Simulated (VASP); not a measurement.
Wanted: the native input for a VASP 6.6.1 run.

| Quantity | Value |
| --- | --- |
| Task | single point |
| Functional | PBE |
| Potentials or basis | VASP PAW PBE potentials, release 64 (La, Br, Ga_d) |
| Cutoff | 520 eV |
| k mesh | 2 × 2 × 1 |
| Occupations | methfessel-paxton, width 0.15 eV |
| Spin | no spin polarisation |
| Dipole correction | no |
| Further INCAR settings | ALGO = Normal; EDIFF = 1e-07; NBANDS = 74 |

The structure of La5Ga2Br6 (a cell with a defect) lies in POSCAR:

```
La5Ga2Br6
1.0
    6.0289410000      0.0000000000      0.0000000000
    0.0000000000      6.0289410000      0.0000000000
    0.0000000000      0.0000000000     12.0578820000
La Br Ga
5 6 2
Direct
    0.4735684094      0.5120755038      0.0063699413
   -0.0366673019      0.5053403243      0.2541920712
    0.4712119425      0.0081198340      0.2548733683
    0.4449743330      0.5081894150      0.5056673303
    0.5793032309      0.0102921890      0.7537793122
    0.5112947697      0.0112712996      0.0031702914
   -0.0216673210      0.4881062860      0.0010649466
   -0.0282185545      0.0048486127      0.2370981073
    0.4743226049      0.0057525857      0.5065993348
   -0.0483982179      0.4387505202      0.5050923537
    0.0716979980     -0.0230796752      0.7563033043
    0.4701850624      0.5104070516      0.2565207555
    0.5525207495      0.5109564018      0.7549429494
```

These files were run (other wordings do the same):

INCAR

```
SYSTEM = La5Ga2Br6
PREC = Accurate
ENCUT = 520
EDIFF = 1E-7
ISMEAR = 1
SIGMA = 0.15
LREAL = .False.
LASPH = .True.
NELM = 100
ALGO = Normal
ISIF = 2
LWAVE = .False.
LCHARG = .False.
GGA = PE
NBANDS = 74
```

KPOINTS

```
regular mesh
0
Gamma
  2 2 1
  0 0 0
```

Potentials or basis: VASP PAW PBE potentials, release 64 (La, Br, Ga_d).

Command:

```bash
$ cat potpaw_PBE.64/La/POTCAR potpaw_PBE.64/Br/POTCAR potpaw_PBE.64/Ga_d/POTCAR > POTCAR
$ mpirun -np 1 vasp_std > vasp.out
```

It gave:

The pressure is 1.0 GPa, the largest force is 0.176 eV/Å and the band gap on the k mesh is none (metal or under the smearing width).

Caveat: the k mesh is coarse (spacing up to 0.52 Å⁻¹), so the values aren't converged; an odd number of electrons without spin polarisation forces a metal; a magnetic or distorted state may lie lower.

It took 3.9 min on 1 thread of Intel(R) Xeon(R) 6975P-C (Granite Rapids), on a shared host, peak memory 0.54 GiB.
